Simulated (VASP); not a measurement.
# ZnS: NMR shieldings, part 4 of 4

Wanted: the shieldings and field gradients at the nuclei of ZnS. The cell is of the zinc-blende type, one of the forms listed for this formula. The start is a cell from a database of measured crystal structures.

VASP 6.6.1, plane waves and PAW; the level of theory is named at each step.

So far. Step 2 (Ground state): The cell has a gap of 1.88 eV on this mesh and a pressure of -4.4 GPa, which holds the misfit of the given cell and coordinates with this functional, and any error of cutoff, mesh and data sets.

The database entry behind the starting cell differs from later determinations by our own check (about 0.1 % short), so it need not match the best structure at ambient conditions.

**5. Coarser mesh**

Level of this step: chemical shifts by linear response (GIPAW), LDA; plane waves and PAW (Zn, S) (VASP).

A coarser mesh shows what can be saved.

The input, INCAR:

```
SYSTEM = ZnS
PREC = Accurate
ENCUT = 390
EDIFF = 1E-09
NELM = 100
ISMEAR = 0
SIGMA = 0.01
LREAL = .FALSE.
ALGO = Normal
GGA = CA
NBANDS = 15
LWAVE = .FALSE.
LCHARG = .FALSE.
KPAR = 2
LCHIMAG = .TRUE.
LEFG = .TRUE.
DQ = 0.001
ICHIBARE = 1
LNMR_SYM_RED = .TRUE.
```

The input, POSCAR:

```
ZnS
1.0
    0.0000000000      2.7020000000      2.7020000000
    2.7020000000      0.0000000000      2.7020000000
    2.7020000000      2.7020000000      0.0000000000
Zn S
1 1
Direct
    0.7500000000      0.7500000000      0.7500000000
    0.0000000000      0.0000000000      0.0000000000
```

The input, KPOINTS:

```
Automatic mesh
0
Gamma
6 6 6
0 0 0
```

The projector-augmented-wave data sets are Zn and S (PBE family, release 64).

Run with:

```bash
$ mpirun -np 2 vasp_std
```

The program printed:

```text
[... set-up lines as in an earlier step ...]
 entering main loop
       N       E                     dE             d eps       ncg     rms          rms(c)
DAV:   1     0.714994533879E+02    0.71499E+02   -0.72398E+03   480   0.117E+03
DAV:   2    -0.425796637616E+01   -0.75757E+02   -0.70261E+02   543   0.228E+02
DAV:   3    -0.859490848693E+01   -0.43369E+01   -0.43181E+01   599   0.556E+01
DAV:   4    -0.863482577417E+01   -0.39917E-01   -0.39910E-01   592   0.574E+00
DAV:   5    -0.863528680845E+01   -0.46103E-03   -0.46102E-03   620   0.579E-01    0.614E+00
DAV:   6    -0.822510839262E+01    0.41018E+00   -0.96644E-01   677   0.367E+01    0.485E+00
DAV:   7    -0.820599469661E+01    0.19114E-01   -0.25128E-01   571   0.533E+00    0.235E+00
DAV:   8    -0.820056438316E+01    0.54303E-02   -0.53055E-03   579   0.822E-01    0.614E-01
DAV:   9    -0.820003422693E+01    0.53016E-03   -0.89348E-04   614   0.279E-01    0.837E-02
DAV:  10    -0.820005600656E+01   -0.21780E-04   -0.10265E-04   630   0.139E-01    0.251E-02
DAV:  11    -0.820005370697E+01    0.22996E-05   -0.32061E-05   606   0.100E-01    0.683E-03
DAV:  12    -0.820005370357E+01    0.33979E-08   -0.20393E-06   734   0.278E-02    0.342E-03
DAV:  13    -0.820005363625E+01    0.67323E-07   -0.35439E-07   644   0.619E-03    0.796E-04
DAV:  14    -0.820005364000E+01   -0.37539E-08   -0.31691E-08   606   0.140E-03    0.331E-04
DAV:  15    -0.820005363976E+01    0.24374E-09   -0.77910E-10   464   0.913E-04
ion   1
     0.0000000     0.0000000     0.0000000    -0.0000000     0.0000000    -0.0000000
     0.0000468     0.0000000     0.0000000    -0.0000000     0.0000000    -0.0000000
     0.0000645     0.0000000     0.0000000    -0.0000000     0.0000000    -0.0000000
     0.0000888     0.0000000     0.0000000    -0.0000000     0.0000000    -0.0000000
     0.0001223     0.0000000     0.0000000    -0.0000000     0.0000000    -0.0000000

     0.0000000     0.0000000     0.0000000    -0.0000000     0.0000000    -0.0000000
     0.0000468     0.0000000     0.0000000    -0.0000000     0.0000000    -0.0000000
     0.0000645     0.0000000     0.0000000    -0.0000000     0.0000000    -0.0000000
     0.0000888     0.0000000     0.0000000    -0.0000000     0.0000000    -0.0000000
     0.0001223     0.0000000     0.0000000    -0.0000000     0.0000000    -0.0000000

ion   2
     0.0000000    -0.0000000    -0.0000000    -0.0000000     0.0000000    -0.0000000
     0.0000369    -0.0000000    -0.0000000    -0.0000000     0.0000000    -0.0000000
     0.0000508    -0.0000000    -0.0000000    -0.0000000     0.0000000    -0.0000000
     0.0000700    -0.0000000    -0.0000000    -0.0000000     0.0000000    -0.0000000
     0.0000964    -0.0000000    -0.0000000    -0.0000000     0.0000000    -0.0000000

     0.0000000    -0.0000000    -0.0000000    -0.0000000     0.0000000    -0.0000000
     0.0000369    -0.0000000    -0.0000000    -0.0000000     0.0000000    -0.0000000
     0.0000508    -0.0000000    -0.0000000    -0.0000000     0.0000000    -0.0000000
     0.0000700    -0.0000000    -0.0000000    -0.0000000     0.0000000    -0.0000000
     0.0000964    -0.0000000    -0.0000000    -0.0000000     0.0000000    -0.0000000

   1 F= -.82000536E+01 E0= -.82000536E+01  d E =-.189245E-12
DAV:   1    -0.674312705461E+02   -0.67431E+02    0.00000E+00     0   0.000E+00
DAV:   2    -0.674312705461E+02    0.00000E+00    0.00000E+00     0   0.000E+00
BDIR= 1  IDIR= 2  IQ= -1
DAV:   1    -0.134863130226E+03   -0.13486E+03   -0.14219E-02   627   0.785E-01
DAV:   2    -0.134863206728E+03   -0.76502E-04   -0.76502E-04   522   0.192E-01
DAV:   3    -0.134863207315E+03   -0.58679E-06   -0.58677E-06   648   0.206E-02
DAV:   4    -0.134863207323E+03   -0.81937E-08   -0.82329E-08   557   0.206E-03
DAV:   5    -0.134863207323E+03   -0.18457E-09   -0.15498E-09   619   0.297E-04
       N       E                     dE             d eps       ncg     rms
RMM:   1    -0.402653678238E+02   -0.40265E+02   -0.60956E+01   886   0.442E+01
RMM:   2    -0.421062458227E+02   -0.18409E+01   -0.41104E+00   966   0.844E+00
RMM:   3    -0.421762548618E+02   -0.70009E-01   -0.11729E-01   975   0.136E+00
RMM:   4    -0.421809267919E+02   -0.46719E-02   -0.11690E-02   996   0.278E-01
RMM:   5    -0.421812632042E+02   -0.33641E-03   -0.72611E-04  1000   0.617E-02
RMM:   6    -0.421812981986E+02   -0.34994E-04   -0.81947E-05  1002   0.158E-02
RMM:   7    -0.421813014980E+02   -0.32994E-05   -0.81964E-06   997   0.417E-03
RMM:   8    -0.421813019228E+02   -0.42479E-06   -0.85651E-07   916   0.119E-03
RMM:   9    -0.421813019657E+02   -0.42873E-07   -0.10613E-07   728   0.360E-04
RMM:  10    -0.421813019721E+02   -0.63808E-08   -0.14008E-08   610   0.138E-04
RMM:  11    -0.421813019727E+02   -0.64875E-09   -0.14864E-09   581   0.722E-05
BDIR= 1  IDIR= 2  IQ=  0
DAV:   1    -0.134862435206E+03   -0.13486E+03   -0.44288E-10   352   0.196E-04
DAV:   2    -0.134862435206E+03    0.32628E-10   -0.76701E-11   310   0.968E-05
       N       E                     dE             d eps       ncg     rms
RMM:   1    -0.402952886760E+02   -0.40295E+02   -0.61136E+01   886   0.442E+01
RMM:   2    -0.421382644790E+02   -0.18430E+01   -0.41084E+00   959   0.840E+00
RMM:   3    -0.422085161682E+02   -0.70252E-01   -0.11817E-01   955   0.136E+00
RMM:   4    -0.422132335859E+02   -0.47174E-02   -0.11703E-02   970   0.277E-01
RMM:   5    -0.422135720941E+02   -0.33851E-03   -0.73456E-04   969   0.613E-02
RMM:   6    -0.422136075154E+02   -0.35421E-04   -0.82057E-05   970   0.156E-02
RMM:   7    -0.422136108325E+02   -0.33171E-05   -0.82134E-06   958   0.408E-03
RMM:   8    -0.422136112626E+02   -0.43010E-06   -0.86144E-07   871   0.117E-03
RMM:   9    -0.422136113059E+02   -0.43235E-07   -0.10729E-07   666   0.357E-04
RMM:  10    -0.422136113123E+02   -0.64538E-08   -0.14066E-08   549   0.138E-04
RMM:  11    -0.422136113130E+02   -0.65079E-09   -0.14975E-09   507   0.721E-05
BDIR= 1  IDIR= 2  IQ=  1
DAV:   1    -0.134861921495E+03   -0.13486E+03   -0.14224E-02   627   0.785E-01
DAV:   2    -0.134861997945E+03   -0.76450E-04   -0.76450E-04   508   0.192E-01
DAV:   3    -0.134861998558E+03   -0.61360E-06   -0.61362E-06   648   0.211E-02
DAV:   4    -0.134861998567E+03   -0.82280E-08   -0.82166E-08   550   0.207E-03
DAV:   5    -0.134861998567E+03   -0.12804E-09   -0.15501E-09   611   0.298E-04
       N       E                     dE             d eps       ncg     rms
RMM:   1    -0.403220260003E+02   -0.40322E+02   -0.61281E+01   886   0.442E+01
RMM:   2    -0.421702157834E+02   -0.18482E+01   -0.41095E+00   965   0.841E+00
RMM:   3    -0.422407557727E+02   -0.70540E-01   -0.11931E-01   977   0.136E+00
[...]
N       E                     dE             d eps       ncg     rms
RMM:   1    -0.504635661996E+02   -0.50464E+02   -0.10808E+02   917   0.436E+01
RMM:   2    -0.525624489032E+02   -0.20989E+01   -0.48214E+00   982   0.792E+00
RMM:   3    -0.526493568733E+02   -0.86908E-01   -0.13616E-01   979   0.134E+00
RMM:   4    -0.526547561396E+02   -0.53993E-02   -0.13859E-02   998   0.293E-01
RMM:   5    -0.526552004106E+02   -0.44427E-03   -0.83952E-04  1001   0.663E-02
RMM:   6    -0.526552392606E+02   -0.38850E-04   -0.98572E-05  1000   0.173E-02
RMM:   7    -0.526552436336E+02   -0.43730E-05   -0.10121E-05  1006   0.451E-03
RMM:   8    -0.526552439288E+02   -0.29519E-06   -0.75689E-07   893   0.109E-03
RMM:   9    -0.526552439580E+02   -0.29223E-07   -0.59504E-08   717   0.302E-04
RMM:  10    -0.526552439609E+02   -0.28379E-08   -0.10997E-08   619   0.113E-04
RMM:  11    -0.526552439612E+02   -0.34739E-09   -0.71171E-10   588   0.601E-05
BDIR= 3  IDIR= 1  IQ=  0
DAV:   1    -0.134862435206E+03   -0.13486E+03   -0.44317E-10   352   0.196E-04
DAV:   2    -0.134862435206E+03   -0.37119E-10   -0.76750E-11   310   0.968E-05
       N       E                     dE             d eps       ncg     rms
RMM:   1    -0.505012512897E+02   -0.50501E+02   -0.10824E+02   917   0.436E+01
RMM:   2    -0.526032319866E+02   -0.21020E+01   -0.48238E+00   974   0.792E+00
RMM:   3    -0.526902255579E+02   -0.86994E-01   -0.13630E-01   957   0.134E+00
RMM:   4    -0.526956192999E+02   -0.53937E-02   -0.13845E-02   974   0.293E-01
RMM:   5    -0.526960671593E+02   -0.44786E-03   -0.84257E-04   971   0.670E-02
RMM:   6    -0.526961063541E+02   -0.39195E-04   -0.10025E-04   976   0.176E-02
RMM:   7    -0.526961107231E+02   -0.43691E-05   -0.10049E-05   973   0.453E-03
RMM:   8    -0.526961110167E+02   -0.29354E-06   -0.75892E-07   859   0.109E-03
RMM:   9    -0.526961110458E+02   -0.29117E-07   -0.59112E-08   674   0.300E-04
RMM:  10    -0.526961110486E+02   -0.28149E-08   -0.10953E-08   559   0.112E-04
RMM:  11    -0.526961110489E+02   -0.34732E-09   -0.69957E-10   531   0.598E-05
BDIR= 3  IDIR= 1  IQ=  1
DAV:   1    -0.134871137010E+03   -0.13487E+03   -0.14415E-02   641   0.787E-01
DAV:   2    -0.134871211415E+03   -0.74405E-04   -0.74405E-04   480   0.191E-01
DAV:   3    -0.134871212019E+03   -0.60453E-06   -0.60452E-06   669   0.211E-02
DAV:   4    -0.134871212028E+03   -0.82526E-08   -0.83030E-08   515   0.203E-03
DAV:   5    -0.134871212028E+03   -0.16468E-09   -0.15669E-09   609   0.300E-04
       N       E                     dE             d eps       ncg     rms
RMM:   1    -0.505365755615E+02   -0.50537E+02   -0.10837E+02   919   0.436E+01
RMM:   2    -0.526410613928E+02   -0.21045E+01   -0.48214E+00   981   0.792E+00
RMM:   3    -0.527280539266E+02   -0.86993E-01   -0.13639E-01   981   0.134E+00
RMM:   4    -0.527334380995E+02   -0.53842E-02   -0.13833E-02   998   0.293E-01
RMM:   5    -0.527338841970E+02   -0.44610E-03   -0.83775E-04  1000   0.669E-02
RMM:   6    -0.527339232718E+02   -0.39075E-04   -0.10034E-04  1000   0.175E-02
RMM:   7    -0.527339276184E+02   -0.43466E-05   -0.99564E-06  1005   0.452E-03
RMM:   8    -0.527339279090E+02   -0.29064E-06   -0.75373E-07   896   0.109E-03
RMM:   9    -0.527339279378E+02   -0.28760E-07   -0.58217E-08   717   0.299E-04
RMM:  10    -0.527339279405E+02   -0.27649E-08   -0.10764E-08   620   0.111E-04
RMM:  11    -0.527339279409E+02   -0.34369E-09   -0.68238E-10   587   0.595E-05
BDIR= 3  IDIR= 2  IQ= -1
DAV:   1    -0.134863130226E+03   -0.13486E+03   -0.14219E-02   627   0.785E-01
DAV:   2    -0.134863206728E+03   -0.76502E-04   -0.76502E-04   522   0.192E-01
DAV:   3    -0.134863207315E+03   -0.58671E-06   -0.58677E-06   648   0.206E-02
DAV:   4    -0.134863207323E+03   -0.83202E-08   -0.82329E-08   557   0.206E-03
DAV:   5    -0.134863207323E+03   -0.91148E-10   -0.15495E-09   619   0.297E-04
       N       E                     dE             d eps       ncg     rms
RMM:   1    -0.497603774284E+02   -0.49760E+02   -0.10630E+02   918   0.439E+01
RMM:   2    -0.518408077527E+02   -0.20804E+01   -0.46476E+00   979   0.785E+00
RMM:   3    -0.519115109659E+02   -0.70703E-01   -0.10664E-01   976   0.128E+00
RMM:   4    -0.519155081900E+02   -0.39972E-02   -0.87873E-03   990   0.275E-01
RMM:   5    -0.519158466543E+02   -0.33846E-03   -0.71028E-04   998   0.636E-02
RMM:   6    -0.519158793507E+02   -0.32696E-04   -0.67182E-05   992   0.168E-02
RMM:   7    -0.519158830457E+02   -0.36950E-05   -0.95195E-06  1003   0.447E-03
RMM:   8    -0.519158833049E+02   -0.25915E-06   -0.51964E-07   882   0.109E-03
RMM:   9    -0.519158833289E+02   -0.23955E-07   -0.57205E-08   707   0.310E-04
RMM:  10    -0.519158833313E+02   -0.24396E-08   -0.76305E-09   625   0.117E-04
RMM:  11    -0.519158833316E+02   -0.29075E-09   -0.70309E-10   588   0.617E-05
BDIR= 3  IDIR= 2  IQ=  0
DAV:   1    -0.134862435206E+03   -0.13486E+03   -0.44305E-10   352   0.196E-04
DAV:   2    -0.134862435206E+03   -0.17877E-10   -0.76688E-11   310   0.968E-05
       N       E                     dE             d eps       ncg     rms
RMM:   1    -0.496980521737E+02   -0.49698E+02   -0.10605E+02   917   0.440E+01
RMM:   2    -0.517696131348E+02   -0.20716E+01   -0.46383E+00   970   0.784E+00
RMM:   3    -0.518401106636E+02   -0.70498E-01   -0.10628E-01   953   0.128E+00
RMM:   4    -0.518441027836E+02   -0.39921E-02   -0.87416E-03   966   0.275E-01
RMM:   5    -0.518444417099E+02   -0.33893E-03   -0.71132E-04   962   0.635E-02
RMM:   6    -0.518444745297E+02   -0.32820E-04   -0.67201E-05   964   0.168E-02
RMM:   7    -0.518444782398E+02   -0.37101E-05   -0.95805E-06   963   0.446E-03
RMM:   8    -0.518444785009E+02   -0.26108E-06   -0.52291E-07   844   0.109E-03
RMM:   9    -0.518444785251E+02   -0.24164E-07   -0.57949E-08   646   0.310E-04
RMM:  10    -0.518444785275E+02   -0.24743E-08   -0.77439E-09   559   0.117E-04
RMM:  11    -0.518444785278E+02   -0.29409E-09   -0.71684E-10   525   0.619E-05
BDIR= 3  IDIR= 2  IQ=  1
DAV:   1    -0.134861921495E+03   -0.13486E+03   -0.14224E-02   627   0.785E-01
DAV:   2    -0.134861997945E+03   -0.76450E-04   -0.76450E-04   508   0.192E-01
DAV:   3    -0.134861998558E+03   -0.61361E-06   -0.61362E-06   648   0.211E-02
DAV:   4    -0.134861998567E+03   -0.82138E-08   -0.82166E-08   550   0.207E-03
DAV:   5    -0.134861998567E+03   -0.18170E-09   -0.15498E-09   611   0.298E-04
       N       E                     dE             d eps       ncg     rms
RMM:   1    -0.496332736957E+02   -0.49633E+02   -0.10578E+02   917   0.440E+01
RMM:   2    -0.516958582576E+02   -0.20626E+01   -0.46289E+00   980   0.783E+00
RMM:   3    -0.517661547592E+02   -0.70297E-01   -0.10599E-01   977   0.128E+00
RMM:   4    -0.517701519357E+02   -0.39972E-02   -0.87643E-03   991   0.275E-01
RMM:   5    -0.517704879622E+02   -0.33603E-03   -0.71057E-04   997   0.629E-02
RMM:   6    -0.517705206342E+02   -0.32672E-04   -0.66236E-05   992   0.165E-02
RMM:   7    -0.517705243623E+02   -0.37281E-05   -0.96788E-06  1002   0.447E-03
RMM:   8    -0.517705246266E+02   -0.26425E-06   -0.52654E-07   880   0.109E-03
RMM:   9    -0.517705246509E+02   -0.24305E-07   -0.58351E-08   707   0.313E-04
RMM:  10    -0.517705246534E+02   -0.24970E-08   -0.77608E-09   625   0.118E-04
RMM:  11    -0.517705246537E+02   -0.29393E-09   -0.71862E-10   588   0.621E-05
       N       E                     dE             d eps       ncg     rms
RLQ:   1    -0.437374399402E+01   -0.43737E+01   -0.30667E+01   605   0.654E+01
RLQ:   2    -0.452279892234E+01   -0.14905E+00   -0.31232E-01   896   0.287E+00
RLQ:   3    -0.452780716103E+01   -0.50082E-02   -0.73885E-03   903   0.451E-01
RLQ:   4    -0.452798927021E+01   -0.18211E-03   -0.41086E-04   902   0.679E-02
RLQ:   5    -0.452799864091E+01   -0.93707E-05   -0.20375E-05   899   0.130E-02
RLQ:   6    -0.452799914288E+01   -0.50197E-06   -0.10482E-06   872   0.285E-03
RLQ:   7    -0.452799918737E+01   -0.44488E-07   -0.14371E-07   810   0.645E-04
RLQ:   8    -0.452799919112E+01   -0.37495E-08   -0.79707E-09   605   0.158E-04
RLQ:   9    -0.452799919138E+01   -0.26310E-09   -0.66721E-10   454   0.594E-05
```

Run time: 61 s. Hardware: 2 MPI ranks of Intel Xeon 6975P-C (Granite Rapids), shared host; peak memory 0.3 GiB.

From OUTCAR (step 5):

```text
The static configuration has the point symmetry T_d .

 Found     16 irreducible k-points:

   k-points           NKPTS =     16   k-points in BZ     NKDIM =     16   number of bands    NBANDS=     15

   NELECT =      18.0000    total number of electrons

  Total       -1.0924823     -1.0924823     -1.0924823     -0.0000000      0.0000000     -0.0000000
  in kB      -44.3648437    -44.3648437    -44.3648437     -0.0000000      0.0000000     -0.0000000
  external PRESSURE =     -44.3648437 kB  Pullay stress =       0.0000000 kB

  ORBITAL MAGNETIC SUSCEPTIBILITY, excluding core contribution
 -------------------------------------------------------------
  Approximate magnetic susceptibility, pGv (10^-6 cm^3/mole)
     1        -86.885740         -0.000000          0.000000
     2         -0.000000        -86.885740          0.000000
     3          0.000000         -0.000000        -86.885740
 -------------------------------------------------------------
  Approximate magnetic susceptibility, vGv (10^-6 cm^3/mole)
     1        -70.846667          0.000000         -0.000000
     2          0.000000        -70.846667          0.000000
     3         -0.000000          0.000000        -70.846667

  BDIR labels direction of applied magnetic field (i.e. B0)
  For BDIR==1, B0 along x-axis, etc.
  Induced field listed along cartesian directions for each BDIR
 ------------------------------------------------------------------------------------------
                 EXCLUDING G=0 CONTRIBUTION              INCLUDING G=0 CONTRIBUTION
 ------------------------------------------------------------------------------------------
  ion  BDIR            X           Y           Z                X           Y           Z
          (   iso_shield        span        skew ) (   iso_shield        span        skew )
 ------------------------------------------------------------------------------------------
    1     1    1194.4387      0.0000      0.0000        1227.0611      0.0000      0.0000
          2      -0.0000   1194.4387      0.0000          -0.0000   1227.0611      0.0000
          3      -0.0000      0.0000   1194.4387          -0.0000      0.0000   1227.0611
          (    1194.4387      0.0000      0.0000 ) (    1227.0611      0.0000      0.0000 )

    2     1     395.1515      0.0000      0.0000         427.7739      0.0000     -0.0000
          2      -0.0000    395.1515     -0.0000          -0.0000    427.7739     -0.0000
          3       0.0000     -0.0000    395.1515           0.0000     -0.0000    427.7739
          (     395.1515      0.0000      0.0000 ) (     427.7739      0.0000      0.0000 )
 ------------------------------------------------------------------------------------------

[... 9 parts as in an earlier step ...]

[... 2 further parts left out ...]
```

The run converged; its settings lie outside those of the reference runs, so its numbers are set aside.

Against the sound run on this cell (sound settings) the energy at zero smearing moves by +1.9 meV an atom and the pressure by +0.02 GPa.

Settings moved from the usual: kf = 0.5.

**6. Summary**

This step: chemical shifts by linear response (GIPAW), LDA; plane waves and PAW (VASP 6.6.1).

Derived from the runs above.

Isotropic shieldings. Cost is wall time times ranks on a shared host. Shieldings by setting:

| run | ENCUT (eV) | k mesh | Zn1 c (ppm) | S2 a (ppm) | cost (core minutes) |
| --- | --- | --- | --- | --- | --- |
| first run | 390 | 12x12x12 | 1225 | 591 | 8 |
| coarser mesh | 390 | 6x6x6 | 1227 | 427.8 | 2.03 |

**7. What came out**

| Item | Value |
| --- | --- |
| Zn, isotropic shielding | 1224.9 ppm |
| S, isotropic shielding | 591 ppm |

**Reading.** At LDA the isotropic shieldings are Zn 1224.9 ppm; S 591 ppm. In the first run all tensors are isotropic to 0.5 ppm, as the cubic site symmetry asks. In the undistorted cell the field gradients vanish by symmetry; what its table shows is numerical noise. Against the first shielding run, the one with coarser mesh moves the shieldings by at most 163 ppm. Shifts were not obtained, since a shift is the shielding of a reference compound, computed alike, less these values. The G = 0 term is the part set by the sample's shape, taken here for a sphere. No finer mesh was run. The cell is of the zinc-blende type, one of the forms listed for this formula. The given cell is kept, although it stands at -4.5 GPa at LDA and ENCUT = 390 eV, which holds the mismatch of the given cell with this functional and any basis-set error.

[Lines on the potential files, build, host, timing and source positions are cut from VASP's logs without a mark.]

[Logs are printed without paths, hosts, clocks, repeated set-up lines and the standing remarks that a program may print on its own settings, such as how far it seeks lower states.]

[Hosts, paths, dates, database ids (printed as entryN), source tags and the programs' standing remarks are cut or masked in the printed files.]
